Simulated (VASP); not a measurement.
# Y3Sn in VASP: a series of runs

The runs below take Y3Sn through single point, relaxation of shape and atoms at fixed volume, with PBEsol.

Program: VASP 6.6.1. These are calculated values, not measurements. Logs are shortened: lines on timing, memory, paths and dates and some standing lists are left out, and cuts for length are marked.

## Step 1: The cell of the first run

The structure is trigonal, space group R-3m (No. 166). The conventional cell has a = 5.444 Å, b = 5.444 Å, c = 13.298 Å, α = 90.00°, β = 90.00°, γ = 120.00°. Within 4.4 Å of Y (site symmetry -3m) lie 8 Y at 3.33 Å and 6 Sn at 3.85 Å. Within 4.4 Å of Y (site symmetry 3m) lie 4 Sn at 3.31 to 3.34 Å and 10 Y at 3.33 to 3.86 Å. Within 4.4 Å of Sn (site symmetry -3m) lie 14 Y at 3.31 to 3.85 Å.

## Step 2: Single point, PBEsol

INCAR reads:

```
PREC = Accurate ; ENCUT = 500
EDIFF = 1E-6 ; ISMEAR = -1
SIGMA = 0.1 ; LREAL = False
LASPH = True ; NELM = 120
ALGO = Normal ; ISIF = 2
LWAVE = False ; LCHARG = False
GGA = PS ; NBANDS = 32
ISYM = 0 ; GGA_COMPAT = False
```

KPOINTS reads:

```
Automatic mesh
0
Gamma
  4 4 4
  0.5 0.5 0.5
```

POSCAR reads:

```
Y3Sn
1.0
   -0.0073609485      3.8423820500      3.8423820500
    3.8423820500     -0.0073609485      3.8423820500
    3.8423820500      3.8423820500     -0.0073609485
Y Sn
3 1
Direct
    0.0000000000      0.0000000000      0.0000000000
    0.2507914909      0.2507914909      0.2507914909
    0.7492085091      0.7492085091      0.7492085091
    0.5000000000      0.5000000000      0.5000000000
```

Potentials or basis: VASP PAW PBE potentials, release 64 (Y_sv, Sn_d).

Launch:

```bash
> cat potpaw_PBE.64/Y_sv/POTCAR potpaw_PBE.64/Sn_d/POTCAR > POTCAR
> mpirun -np 1 vasp_std > vasp.out
```

OUTCAR:

```text
PREC = Accurate
   ENCUT = 500
   EDIFF = 1E-6
   ISMEAR = -1
   LREAL = False
   LASPH = True
   NELM = 120
   ISIF = 2
   GGA = PS
   ISYM = 0

 ion  position               nearest neighbor table
   1  0.000  0.000  0.000-   3 3.33   3 3.33   2 3.33   2 3.33   3 3.33   2 3.33   3 3.33   2 3.33
                             4 3.85   4 3.85   4 3.85   4 3.85   4 3.85   4 3.85
   2  0.251  0.251  0.251-   4 3.31   1 3.33   1 3.33   1 3.33   1 3.33   4 3.34   4 3.34   4 3.34
                             3 3.83   3 3.83   3 3.83   3 3.86   3 3.86   3 3.86
   3  0.749  0.749  0.749-   4 3.31   1 3.33   1 3.33   1 3.33   1 3.33   4 3.34   4 3.34   4 3.34
                             2 3.83   2 3.83   2 3.83   2 3.86   2 3.86   2 3.86
   4  0.500  0.500  0.500-   2 3.31   3 3.31   2 3.34   2 3.34   2 3.34   3 3.34   3 3.34   3 3.34
                             1 3.85   1 3.85   1 3.85   1 3.85   1 3.85   1 3.85

IMPORTANT INFORMATION: All symmetrisations will be switched off!
NOSYMM: (Re-)initialisation of all symmetry stuff for point group C_1.

----------------------------------------------------------------------------------------

                                     Primitive cell

  volume of cell :     113.7831

  direct lattice vectors                    reciprocal lattice vectors
    -0.007360948  3.842382050  3.842382050    -0.129754274  0.130003325  0.130003325
     3.842382050 -0.007360948  3.842382050     0.130003325 -0.129754274  0.130003325
     3.842382050  3.842382050 -0.007360948     0.130003325  0.130003325 -0.129754274

  length of vectors
     5.433953793  5.433953793  5.433953793     0.225028667  0.225028667  0.225028667

  position of ions in fractional coordinates (direct lattice)
     0.000000000  0.000000000  0.000000000
     0.250791491  0.250791491  0.250791491
     0.749208509  0.749208509  0.749208509
     0.500000000  0.500000000  0.500000000

  ion indices of the primitive-cell ions
   primitive index   ion index
                 1           1
                 2           2
                 3           3
                 4           4

----------------------------------------------------------------------------------------

 KPOINTS: Automatic mesh

Automatic generation of k-mesh.
 Grid dimensions read from file:
 generate k-points for:    4    4    4

 Generating k-lattice:

  Cartesian coordinates                     Fractional coordinates (reciprocal lattice)
    -0.032438569  0.032500831  0.032500831     0.250000000  0.000000000  0.000000000
     0.032500831 -0.032438569  0.032500831     0.000000000  0.250000000  0.000000000
     0.032500831  0.032500831 -0.032438569     0.000000000  0.000000000  0.250000000

  Length of vectors
     0.056257167  0.056257167  0.056257167

  Shift w.r.t. Gamma in fractional coordinates (k-lattice)
     0.500000000  0.500000000  0.500000000

 Subroutine IBZKPT returns following result:
 ===========================================

 Found     32 irreducible k-points:

 Following reciprocal coordinates:
            Coordinates               Weight
  0.125000  0.125000  0.125000      2.000000
  0.375000  0.125000  0.125000      2.000000
  0.125000  0.375000  0.125000      2.000000
  0.125000  0.125000  0.375000      2.000000
 -0.375000  0.125000  0.125000      2.000000
  0.125000 -0.375000  0.125000      2.000000
[... 16 lines left out ...]
 -0.375000  0.125000 -0.125000      2.000000
  0.375000  0.125000 -0.125000      2.000000
 [... further k-points ...]
   k-points           NKPTS =     32   k-points in BZ     NKDIM =     32   number of bands    NBANDS=     32
   number of dos      NEDOS =    301   number of ions     NIONS =      4
   total plane-waves  NPLWV =  64000
   dimension x,y,z NGX =    40 NGY =   40 NGZ =   40
   dimension x,y,z NGXF=    80 NGYF=   80 NGZF=   80
   ions per type =               3   1
   NGX,Y,Z   is equivalent  to a cutoff of  12.24, 12.24, 12.24 a.u.
   NGXF,Y,Z  is equivalent  to a cutoff of  24.48, 24.48, 24.48 a.u.
 SYSTEM =  unknown system
   PREC   = accura    normal or accurate (medium, high low for compatibility)
   ISTART =      0    job   : 0-new  1-cont  2-samecut
   ICHARG =      2    charge: 1-file 2-atom 10-const
   ISPIN  =      1    spin polarized calculation?
   LNONCOLLINEAR =      F non collinear calculations
   LSORBIT =      F    spin-orbit coupling
   LASPH  =      T    aspherical Exc in radial PAW
   ENCUT  =  500.0 eV  36.75 Ry    6.06 a.u.   9.91  9.91  9.91*2*pi/ulx,y,z
   NELM   =    120;   NELMIN=  2; NELMDL= -5     # of ELM steps
   EDIFF  = 0.1E-05   stopping-criterion for ELM
   LREAL  =      F    real-space projection
   EDIFFG = 0.1E-04   stopping-criterion for IOM
   NSW    =      0    number of steps for IOM
   IBRION =     -1    ionic relax: 0-MD 1-quasi-New 2-CG
   NFREE  =      0    steps in history (QN), initial steepest desc. (CG)
   ISIF   =      2    stress and relaxation
   ISYM   =      0    0-nonsym 1-usesym 2-fastsym
   POTIM  = 0.5000    time-step for ionic-motion
   TEBEG  =    0.0;   TEEND  =   0.0 temperature during run
   PSTRESS=    0.0 pullay stress
   NELECT =      47.0000    total number of electrons
   NUPDOWN=      -1.0000    fix difference up-down
   EMIN   =  10.00;   EMAX   =-10.00  energy-range for DOS
   EFERMI =   0.00;   METHOD = LEGACY
   ISMEAR =    -1;   SIGMA  =   0.10  broadening in eV -4-tet -1-fermi 0-gaus
   EFERMI_NEDOS =   21; number of points for ismear=-14 and -15
   IALGO  =     38    algorithm
   IMIX   =      4    mixing-type and parameters
     AMIX     =   0.40;   BMIX     =  1.00
     AMIX_MAG =   1.60;   BMIX_MAG =  1.00
  volume/ion in A,a.u.               =      28.45       191.96
  Fermi-wavevector in a.u.,A,eV,Ry     =   1.219218  2.303989 20.224972  1.486494
  Thomas-Fermi vector in A             =   2.354478
   LORBIT       =      0    0 simple, 1 ext, 2 COOP (PROOUT), +10 PAW based schemes
   GGA     = PS    functional components
   LHFCALC =     F    Hartree Fock is set to
   AEXX    =    0.0000 exact exchange contribution
   IVDW    =     0    specifies the selected vdW correction
   LEPSILON=     F    determine dielectric tensor
   LRPA    =     F    only Hartree local field effects (RPA)
 non-spin polarized calculation
  energy-cutoff  :      500.00
  volume of cell :      113.78
 maximum number of plane-waves:      2902
   NGX = 19   NGY = 19   NGZ = 19

 number of electron      46.9999992 magnetization

 Free energy of the ion-electron system (eV)
  ---------------------------------------------------
  ext. energy  EPLUGINS =         0.00000000
  ---------------------------------------------------
  free energy    TOTEN  =       -25.90970498 eV

  energy without entropy =      -25.70764200  energy(sigma->0) =      -25.80867349

 E-fermi :   4.7620     XC(G=0): -10.1572

 val. band max:        4.7522185420   @ k =   0.1250  -0.3750   0.3750
 cond. band min:       4.7825905773   @ k =   0.3750  -0.1250   0.3750
 fundamental gap:      0.0303720354
 Fermi energy:         4.7619656557

 k-point     1 :       0.1250    0.1250    0.1250
  band No.  band energies     occupation
      1     -37.9501      2.00000
      2     -37.7684      2.00000
      3     -37.7616      2.00000
      4     -18.1298      2.00000
      5     -18.1246      2.00000
      6     -18.1245      2.00000
[... 24 lines left out ...]
     31       8.7172      0.00000
     32       8.7178      0.00000

 k-point     2 :       0.3750    0.1250    0.1250
  band No.  band energies     occupation
      1     -37.9358      2.00000
      2     -37.7743      2.00000
      3     -37.7703      2.00000
      4     -18.1709      2.00000
      5     -18.1574      2.00000
      6     -18.1542      2.00000
[... 24 lines left out ...]
     31       8.2894      0.00000
     32       8.4469      0.00000

 k-point     3 :       0.1250    0.3750    0.1250
  band No.  band energies     occupation
      1     -37.9358      2.00000
      2     -37.7743      2.00000
      3     -37.7703      2.00000
      4     -18.1709      2.00000
      5     -18.1574      2.00000
      6     -18.1542      2.00000
[... 24 lines left out ...]
     31       8.2894      0.00000
     32       8.4469      0.00000

 k-point     4 :       0.1250    0.1250    0.3750
  band No.  band energies     occupation
      1     -37.9358      2.00000
      2     -37.7743      2.00000
      3     -37.7703      2.00000
      4     -18.1709      2.00000
      5     -18.1574      2.00000
      6     -18.1542      2.00000
[... 24 lines left out ...]
     31       8.2894      0.00000
     32       8.4469      0.00000

 k-point     5 :      -0.3750    0.1250    0.1250
  band No.  band energies     occupation
      1     -37.9262      2.00000
      2     -37.7813      2.00000
      3     -37.7730      2.00000
      4     -18.1962      2.00000
      5     -18.1784      2.00000
      6     -18.1373      2.00000
[... 584 lines left out ...]
     31       7.9448      0.00000
     32       8.3044      0.00000

 k-point    22 :       0.1250   -0.1250    0.3750
  band No.  band energies     occupation
      1     -37.9264      2.00000
      2     -37.7788      2.00000
      3     -37.7753      2.00000
      4     -18.2149      2.00000
      5     -18.1773      2.00000
      6     -18.1306      2.00000
[... 24 lines left out ...]
     31       7.9448      0.00000
     32       8.3044      0.00000

 k-point    23 :      -0.3750    0.1250   -0.1250
  band No.  band energies     occupation
      1     -37.9264      2.00000
      2     -37.7788      2.00000
      3     -37.7753      2.00000
      4     -18.2149      2.00000
      5     -18.1773      2.00000
      6     -18.1306      2.00000
[... 24 lines left out ...]
     31       7.9448      0.00000
     32       8.3044      0.00000

 k-point    24 :       0.3750    0.1250   -0.1250
  band No.  band energies     occupation
      1     -37.9264      2.00000
      2     -37.7788      2.00000
      3     -37.7753      2.00000
      4     -18.2149      2.00000
      5     -18.1773      2.00000
      6     -18.1306      2.00000
[... 24 lines left out ...]
     31       7.9448      0.00000
     32       8.3044      0.00000

 [... further k-points ...]
[... 5 lines left out ...]
  --------------------------------------------------------------------------------------
  -------------------------------------------------------------------------------------
  Total       -1.9372404     -1.9372538     -1.9372559     -0.0106881     -0.0105861     -0.0106762
  in kB      -27.2782355    -27.2784250    -27.2784533     -0.1504984     -0.1490628     -0.1503310
  external PRESSURE =     -27.2783713 kB  Pullay stress =       0.0000000 kB

 VOLUME and BASIS-vectors are now :
 -----------------------------------------------------------------------------
  energy-cutoff  :      500.00
  volume of cell :      113.78
      direct lattice vectors                 reciprocal lattice vectors
    -0.007360948  3.842382050  3.842382050    -0.129754274  0.130003325  0.130003325
     3.842382050 -0.007360948  3.842382050     0.130003325 -0.129754274  0.130003325
     3.842382050  3.842382050 -0.007360948     0.130003325  0.130003325 -0.129754274

 POSITION                                       TOTAL-FORCE (eV/Angst)
 -----------------------------------------------------------------------------------
      0.00000      0.00000      0.00000         0.000006      0.000004     -0.000002
      1.92543      1.92543      1.92543         0.006745      0.006734      0.006733
      5.75198      5.75198      5.75198        -0.006753     -0.006734     -0.006738
      3.83870      3.83870      3.83870         0.000002     -0.000004      0.000007
 -----------------------------------------------------------------------------------
    total drift:                                0.000007     -0.000007      0.000014

  FREE ENERGIE OF THE ION-ELECTRON SYSTEM (eV)
  ---------------------------------------------------
  free  energy   TOTEN  =       -25.9097049834 eV

  energy  without entropy=      -25.7076420006  energy(sigma->0) =      -25.80867349
```

Run time: 46 s. Hardware: 1 thread of Intel Xeon 6975P-C (Granite Rapids), shared host; peak memory 0.3 GiB.

Results:

- Free energy: -25.9097 eV
- Pressure: -2.7 GPa
- Largest force: 0.012 eV/Å
- Band gap on the k mesh: zero (an odd number of electrons rules out a gap without spin polarisation)

Forces in eV/Å, atoms in the order of the input:
```
Y    0.000  0.000  0.000
Y    0.007  0.007  0.007
Y   -0.007 -0.007 -0.007
Sn   0.000  0.000  0.000
```

Caveat: the PAW data sets were made with another functional, which shifts forces and pressure a little; spin-orbit coupling is left out, which moves the levels of the heavy elements.

(Part 1 of 2 ends here.)
